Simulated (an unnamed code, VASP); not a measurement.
# Si2H2S3 (P-42_1c) in two plane-wave programs, part 2 of 3

Aim: how closely do two programs agree when they are given the same cell, functional and k mesh? Of the first pair: The structure shown is the start of the unnamed-code relaxation below; VASP solves that cell, so the two are compared at the walk's first step.

VASP 6.6.1 and the unnamed code.

So far: Starting point; the unnamed code: relaxation, PBEsol.

## (3) VASP: single point, PBEsol, start cell, pair 1

Level of this step: PBEsol; plane waves and PAW (Si, H, S) (VASP).

The same cell, functional, mesh and smearing now go to VASP, with its own data sets.

Lines of VASP's logs that name or quote its potential files are left out.

Input file INCAR:

```
SYSTEM = Si2H2S3
PREC = Accurate
ENCUT = 400
EDIFF = 1E-06
NELM = 120
ISMEAR = -1
SIGMA = 0.01
LREAL = .FALSE.
ALGO = Normal
GGA = PS
NBANDS = 76
LORBIT = 11
LWAVE = .FALSE.
LCHARG = .FALSE.
ISIF = 2
LASPH = .TRUE.
GGA_COMPAT = .FALSE.
EFERMI = MIDGAP
KPAR = 4
```

Input file POSCAR:

```
Si2H2S3
1.0
    7.8930390000      0.0000000000      0.0000000000
    0.0000000000      7.8930390000      0.0000000000
    0.0000000000      0.0000000000      8.8692790000
Si H S
8 8 12
Direct
    0.4335059031      0.7007029865      0.6322544087
    0.5664940969      0.2992970135      0.6322544087
    0.7992970135      0.0664940969      0.1322544087
    0.2992970135      0.4335059031      0.3677455913
    0.2007029865      0.9335059031      0.1322544087
    0.9335059031      0.7992970135      0.8677455913
    0.0664940969      0.2007029865      0.8677455913
    0.7007029865      0.5664940969      0.3677455913
    0.3873669571      0.8460598003      0.7276596835
    0.6126330429      0.1539401997      0.7276596835
    0.6539401997      0.1126330429      0.2276596835
    0.1539401997      0.3873669571      0.2723403165
    0.8460598003      0.6126330429      0.2723403165
    0.1126330429      0.3460598003      0.7723403165
    0.8873669571      0.6539401997      0.7723403165
    0.3460598003      0.8873669571      0.2276596835
    0.5000000000      0.5000000000      0.7826288078
    0.5000000000      0.5000000000      0.2173711922
    1.0000000000      1.0000000000      0.7173711922
    1.0000000000      1.0000000000      0.2826288078
    0.6429679050      0.7858906436      0.4990576742
    0.3570320950      0.2141093564      0.4990576742
    0.7141093564      0.8570320950      0.9990576742
    0.2141093564      0.6429679050      0.5009423258
    0.7858906436      0.3570320950      0.5009423258
    0.8570320950      0.2858906436      0.0009423257
    0.1429679050      0.7141093564      0.0009423257
    0.2858906436      0.1429679050      0.9990576742
```

Input file KPOINTS:

```
Automatic mesh
0
Gamma
4 4 3
0 0 0
```

Potentials, in the order of the species: Si, H and S (PBE family, release 64).

On the command line:

```bash
mpirun -np 4 vasp_std
```

Numbers of over 12 decimals in the logs are rounded to 6 here.

Log:

```text
[banner, memory and clock lines left out]
running    4 mpi-ranks, on    1 nodes
 distrk:  each k-point on    1 cores,    4 groups
 distr:  one band on    1 cores,    1 groups

 POSCAR found type information on POSCAR SiH S
 POSCAR found :  3 types and      28 ions
|                                                                             |
|               ----> ADVICE to this user running VASP <----                  |
|                                                                             |
|     You have a (more or less) 'large supercell' and for larger cells it     |
|     might be more efficient to use real-space projection operators.         |
|     Therefore, try LREAL= Auto in the INCAR file.                           |
|     Mind: For very accurate calculation, you might also keep the            |
|     reciprocal projection scheme (i.e. LREAL=.FALSE.).                      |
|                                                                             |

|                                                                             |
|               ----> ADVICE to this user running VASP <----                  |
|                                                                             |
|     You enforced a specific xc type in the INCAR file but a different       |
|     [... a line on the potential file left out ...]
|     I HOPE YOU KNOW WHAT YOU ARE DOING!                                     |
|                                                                             |

 LDA part: xc-table for (Slater+PW92), standard interpolation
 POSCAR, INCAR and KPOINTS ok, starting setup
 FFT: planning ... GRIDC
 FFT: planning ... GRID_SOFT
 FFT: planning ... GRID
 WAVECAR not read
 entering main loop
       N       E                     dE             d eps       ncg     rms          rms(c)
DAV:   1     0.473959543059E+03    0.47396E+03   -0.38921E+04  1824   0.999E+02
DAV:   2    -0.911400424205E+02   -0.56510E+03   -0.54114E+03  2320   0.199E+02
DAV:   3    -0.140084042340E+03   -0.48944E+02   -0.48526E+02  2272   0.625E+01
DAV:   4    -0.141365753860E+03   -0.12817E+01   -0.12768E+01  2312   0.115E+01
DAV:   5    -0.141407528219E+03   -0.41774E-01   -0.41736E-01  2320   0.198E+00    0.305E+01
DAV:   6    -0.137852625275E+03    0.35549E+01   -0.36420E+00  2192   0.495E+00    0.181E+01
DAV:   7    -0.136860555287E+03    0.99207E+00   -0.39879E+00  2200   0.572E+00    0.337E+00
DAV:   8    -0.136866528611E+03   -0.59733E-02   -0.58847E-01  2192   0.229E+00    0.200E+00
DAV:   9    -0.136864348817E+03    0.21798E-02   -0.18041E-02  2208   0.480E-01    0.797E-01
DAV:  10    -0.136861251249E+03    0.30976E-02   -0.17942E-02  2152   0.407E-01    0.195E-01
DAV:  11    -0.136861699362E+03   -0.44811E-03   -0.25505E-03  2224   0.161E-01    0.121E-01
DAV:  12    -0.136861714077E+03   -0.14716E-04   -0.25126E-04  2240   0.495E-02    0.432E-02
DAV:  13    -0.136861796963E+03   -0.82886E-04   -0.14735E-04  2128   0.394E-02    0.292E-02
DAV:  14    -0.136861799876E+03   -0.29131E-05   -0.62097E-06  2288   0.809E-03    0.849E-03
DAV:  15    -0.136861801836E+03   -0.19597E-05   -0.18140E-06  1520   0.434E-03    0.601E-03
DAV:  16    -0.136861801718E+03    0.11789E-06   -0.29933E-07  1344   0.192E-03
   1 F= -.13686180E+03 E0= -.13686180E+03  d E =0.000000E+00
```

Hardware: 4 MPI ranks of Intel Xeon 6975P-C (Granite Rapids), shared host.

Parts of OUTCAR (step 3):

```text
ion  position               nearest neighbor table
   1  0.434  0.701  0.632-   9 1.47  24 2.14  17 2.14  21 2.14
   2  0.566  0.299  0.632-  10 1.47  25 2.14  17 2.14  22 2.14
   3  0.799  0.066  0.132-  11 1.47  26 2.14  20 2.14  23 2.14
   4  0.299  0.434  0.368-  12 1.47  22 2.14  18 2.14  24 2.14
   5  0.201  0.934  0.132-  16 1.47  27 2.14  20 2.14  28 2.14
   6  0.934  0.799  0.868-  15 1.47  23 2.14  19 2.14  27 2.14
   7  0.066  0.201  0.868-  14 1.47  28 2.14  19 2.14  26 2.14
   8  0.701  0.566  0.368-  13 1.47  21 2.14  18 2.14  25 2.14
   9  0.387  0.846  0.728-   1 1.47
  10  0.613  0.154  0.728-   2 1.47
  11  0.654  0.113  0.228-   3 1.47
  12  0.154  0.387  0.272-   4 1.47
  13  0.846  0.613  0.272-   8 1.47
  14  0.113  0.346  0.772-   7 1.47
  15  0.887  0.654  0.772-   6 1.47
  16  0.346  0.887  0.228-   5 1.47
  17  0.500  0.500  0.783-   1 2.14   2 2.14
  18  0.500  0.500  0.217-   4 2.14   8 2.14
  19  0.000  0.000  0.717-   6 2.14   7 2.14
  20  0.000  0.000  0.283-   3 2.14   5 2.14
  21  0.643  0.786  0.499-   8 2.14   1 2.14
  22  0.357  0.214  0.499-   4 2.14   2 2.14
  23  0.714  0.857  0.999-   6 2.14   3 2.14
  24  0.214  0.643  0.501-   1 2.14   4 2.14
  25  0.786  0.357  0.501-   2 2.14   8 2.14
  26  0.857  0.286  0.001-   3 2.14   7 2.14
  27  0.143  0.714  0.001-   5 2.14   6 2.14
  28  0.286  0.143  0.999-   7 2.14   5 2.14

  LATTYP: Found a simple tetragonal cell.
 ALAT       =     7.8930390000
 C/A-ratio  =     1.1236836661

 Subroutine GETGRP returns: Found  8 space group operations
 (whereof  4 operations were pure point group operations)

The static configuration has the point symmetry S_4 .
 The point group associated with its full space group is D_2d.

 Found     12 irreducible k-points:

   k-points           NKPTS =     12   k-points in BZ     NKDIM =     12   number of bands    NBANDS=     76

   dimension x,y,z NGX =    54 NGY =   54 NGZ =   60
   dimension x,y,z NGXF=   108 NGYF=  108 NGZF=  120

   ENCUT  =  400.0 eV  29.40 Ry    5.42 a.u.  12.87 12.87 14.46*2*pi/ulx,y,z

   NELECT =     112.0000    total number of electrons

 k-points in reciprocal lattice and weights: Automatic mesh
   0.00000000  0.00000000  0.00000000       0.021
   0.25000000  0.00000000  0.00000000       0.083
   0.50000000  0.00000000  0.00000000       0.042
   0.25000000  0.25000000  0.00000000       0.083
   0.50000000  0.25000000  0.00000000       0.083
   0.50000000  0.50000000  0.00000000       0.021
   0.00000000  0.00000000  0.33333333       0.042
   0.25000000  0.00000000  0.33333333       0.167
   0.50000000  0.00000000  0.33333333       0.083
   0.25000000  0.25000000  0.33333333       0.167
   0.50000000  0.25000000  0.33333333       0.167
   0.50000000  0.50000000  0.33333333       0.042

 average (electrostatic) potential at core
       1 -87.2529       2 -87.2529       3 -87.2529       4 -87.2529       5 -87.2529
       6 -87.2529       7 -87.2529       8 -87.2529       9 -33.5762      10 -33.5762
      11 -33.5762      12 -33.5762      13 -33.5762      14 -33.5762      15 -33.5762
      16 -33.5762      17 -88.9900      18 -88.9900      19 -88.9900      20 -88.9900
      21 -89.0155      22 -89.0155      23 -89.0155      24 -89.0155      25 -89.0155
      26 -89.0155      27 -89.0155      28 -89.0155

 E-fermi :   2.8113

 k-point     1 :       0.0000    0.0000    0.0000
  band No.  band energies     occupation
    ...
     52       0.8827      2.00000
     53       0.8827      2.00000
     54       0.9596      2.00000
     55       1.1962      2.00000
     56       1.1962      2.00000
     57       4.4265      0.00000
     58       4.7070      0.00000
     59       4.8638      0.00000
     60       5.3472      0.00000
     61       5.3548      0.00000
    ...

 k-point     2 :       0.2500    0.0000    0.0000
  band No.  band energies     occupation
    ...
     52       0.8234      2.00000
     53       0.9184      2.00000
     54       1.0373      2.00000
     55       1.1171      2.00000
     56       1.1207      2.00000
     57       4.5797      0.00000
     58       4.8323      0.00000
     59       4.9778      0.00000
     60       5.2529      0.00000
     61       5.2607      0.00000
    ...

 k-point     3 :       0.5000    0.0000    0.0000
  band No.  band energies     occupation
    ...
     52       0.8653      2.00000
     53       0.9526      2.00000
     54       0.9526      2.00000
     55       1.0713      2.00000
     56       1.0713      2.00000
     57       4.7926      0.00000
     58       4.7926      0.00000
     59       5.2241      0.00000
     60       5.2241      0.00000
     61       5.5049      0.00000
    ...

  Total        1.4386908      1.4386908      1.2453243      0.0000000      0.0000000      0.0000000
  in kB        4.1715865      4.1715865      3.6109063      0.0000000      0.0000000      0.0000000
  external PRESSURE =       3.9846931 kB  Pullay stress =       0.0000000 kB

  energy-cutoff  :      400.00
  volume of cell :      552.56
      direct lattice vectors                 reciprocal lattice vectors
     7.893039000  0.000000000  0.000000000     0.126693913  0.000000000  0.000000000
     0.000000000  7.893039000  0.000000000     0.000000000  0.126693913  0.000000000
     0.000000000  0.000000000  8.869279000     0.000000000  0.000000000  0.112748736

 POSITION                                       TOTAL-FORCE (eV/Angst)
 -----------------------------------------------------------------------------------
      3.42168      5.53068      5.60764         0.105275     -0.289805     -0.223018
      4.47136      2.36236      5.60764        -0.105275      0.289805     -0.223018
      6.30888      0.52484      1.17300         0.289805     -0.105275     -0.223018
      2.36236      3.42168      3.26164         0.289805      0.105275      0.223018
      1.58416      7.36820      1.17300        -0.289805      0.105275     -0.223018
      7.36820      6.30888      7.69628         0.105275      0.289805      0.223018
      0.52484      1.58416      7.69628        -0.105275     -0.289805      0.223018
      5.53068      4.47136      3.26164        -0.289805     -0.105275      0.223018
      3.05750      6.67798      6.45382        -0.089618      0.268911      0.201178
      4.83554      1.21506      6.45382         0.089618     -0.268911      0.201178
      5.16158      0.88902      2.01918        -0.268911      0.089618      0.201178
      1.21506      3.05750      2.41546        -0.268911     -0.089618     -0.201178
      6.67798      4.83554      2.41546         0.268911      0.089618     -0.201178
      0.88902      2.73146      6.85010         0.089618      0.268911     -0.201178
      7.00402      5.16158      6.85010        -0.089618     -0.268911     -0.201178
      2.73146      7.00402      2.01918         0.268911     -0.089618      0.201178
      3.94652      3.94652      6.94135        -0.000000     -0.000000      0.171787
      3.94652      3.94652      1.92793        -0.000000     -0.000000     -0.171787
      0.00000      0.00000      6.36257        -0.000000     -0.000000     -0.171787
      0.00000      0.00000      2.50671        -0.000000     -0.000000      0.171787
      5.07497      6.20307      4.42628         0.074233      0.141171      0.012509
      2.81807      1.68997      4.42628        -0.074233     -0.141171      0.012509
      5.63649      6.76459      8.86092        -0.141171     -0.074233      0.012509
      1.68997      5.07497      4.44300        -0.141171      0.074233     -0.012509
      6.20307      2.81807      4.44300         0.141171     -0.074233     -0.012509
      6.76459      2.25655      0.00836        -0.074233      0.141171     -0.012509
      1.12845      5.63649      0.00836         0.074233     -0.141171     -0.012509
      2.25655      1.12845      8.86092         0.141171      0.074233      0.012509
 -----------------------------------------------------------------------------------
    total drift:                                0.000000      0.000000      0.000001

  FREE ENERGIE OF THE ION-ELECTRON SYSTEM (eV)
  ---------------------------------------------------
  free  energy   TOTEN  =      -136.8618017182 eV

  energy  without entropy=     -136.8618017182  energy(sigma->0) =     -136.86180172

 total charge
# of ion       s       p       d       tot
------------------------------------------
    1        0.720   0.914   0.000   1.634
    2        0.720   0.914   0.000   1.634
    3        0.720   0.914   0.000   1.634
    4        0.720   0.914   0.000   1.634
    5        0.720   0.914   0.000   1.634
    6        0.720   0.914   0.000   1.634
    7        0.720   0.914   0.000   1.634
    8        0.720   0.914   0.000   1.634
    9        0.565   0.015   0.000   0.579
   10        0.565   0.015   0.000   0.579
   11        0.565   0.015   0.000   0.579
   12        0.565   0.015   0.000   0.579
   13        0.565   0.015   0.000   0.579
   14        0.565   0.015   0.000   0.579
   15        0.565   0.015   0.000   0.579
   16        0.565   0.015   0.000   0.579
   17        1.338   2.410   0.000   3.748
   18        1.338   2.410   0.000   3.748
   19        1.338   2.410   0.000   3.748
   20        1.338   2.410   0.000   3.748
   21        1.337   2.413   0.000   3.750
   22        1.337   2.413   0.000   3.750
   23        1.337   2.413   0.000   3.750
   24        1.337   2.413   0.000   3.750
   25        1.337   2.413   0.000   3.750
   26        1.337   2.413   0.000   3.750
   27        1.337   2.413   0.000   3.750
   28        1.337   2.413   0.000   3.750
--------------------------------------------------
tot         26.324  36.372   0.000  62.696

[... 3 further parts left out ...]
```

The run ends at a pressure of 0.40 GPa, with forces up to 0.38 eV/Å.

## (4) Side by side

Known differences besides the potentials themselves: the cutoff is 420 eV in the unnamed code and 400 eV in VASP; the unnamed code makes its cores anew for this functional, VASP keeps those of its PBE data sets. Total energies have different zeros and are not compared.

Forces on 7 of the 28 atoms, those with the largest forces and the largest differences (eV/Å; atoms numbered as in POSCAR):

| atom | unnamed code x, y, z | VASP x, y, z |
| --- | --- | --- |
| Si1 | 0.101, -0.276, -0.212 | 0.105, -0.290, -0.223 |
| Si2 | -0.101, 0.276, -0.212 | -0.105, 0.290, -0.223 |
| Si3 | 0.276, -0.101, -0.212 | 0.290, -0.105, -0.223 |
| Si4 | 0.276, 0.101, 0.212 | 0.290, 0.105, 0.223 |
| Si5 | -0.276, 0.101, -0.212 | -0.290, 0.105, -0.223 |
| Si6 | 0.101, 0.276, 0.212 | 0.105, 0.290, 0.223 |
| Si7 | -0.101, -0.276, 0.212 | -0.105, -0.290, 0.223 |

The forces differ by 9.6 meV/Å r.m.s., which is 5.6 % of the r.m.s. force of 0.171 eV/Å (both taken over all components).

## (5) the unnamed code: relaxation, PBEsol

This run makes the geometry at which the two programs are then compared. The cell compared in this pair holds 522.20 Å³, against 552.56 Å³ for the pair before.

The structure compared here is the end of the unnamed-code relaxation.

This is the run of step 2 again, met here at its other cell.

(Part 2 of 3 ends here.)

[Lines on the potential files, build, host, timing and source positions are cut from VASP's logs without a mark.]

[Logs are printed without paths, hosts, clocks, repeated set-up lines and the standing remarks that a program may print on its own settings, such as how far it seeks lower states.]

[Hosts, paths, dates, database ids (printed as entryN), source tags and the programs' standing remarks are cut or masked in the printed files.]

[VASP runs that did not converge can be left out without a line of their own.]
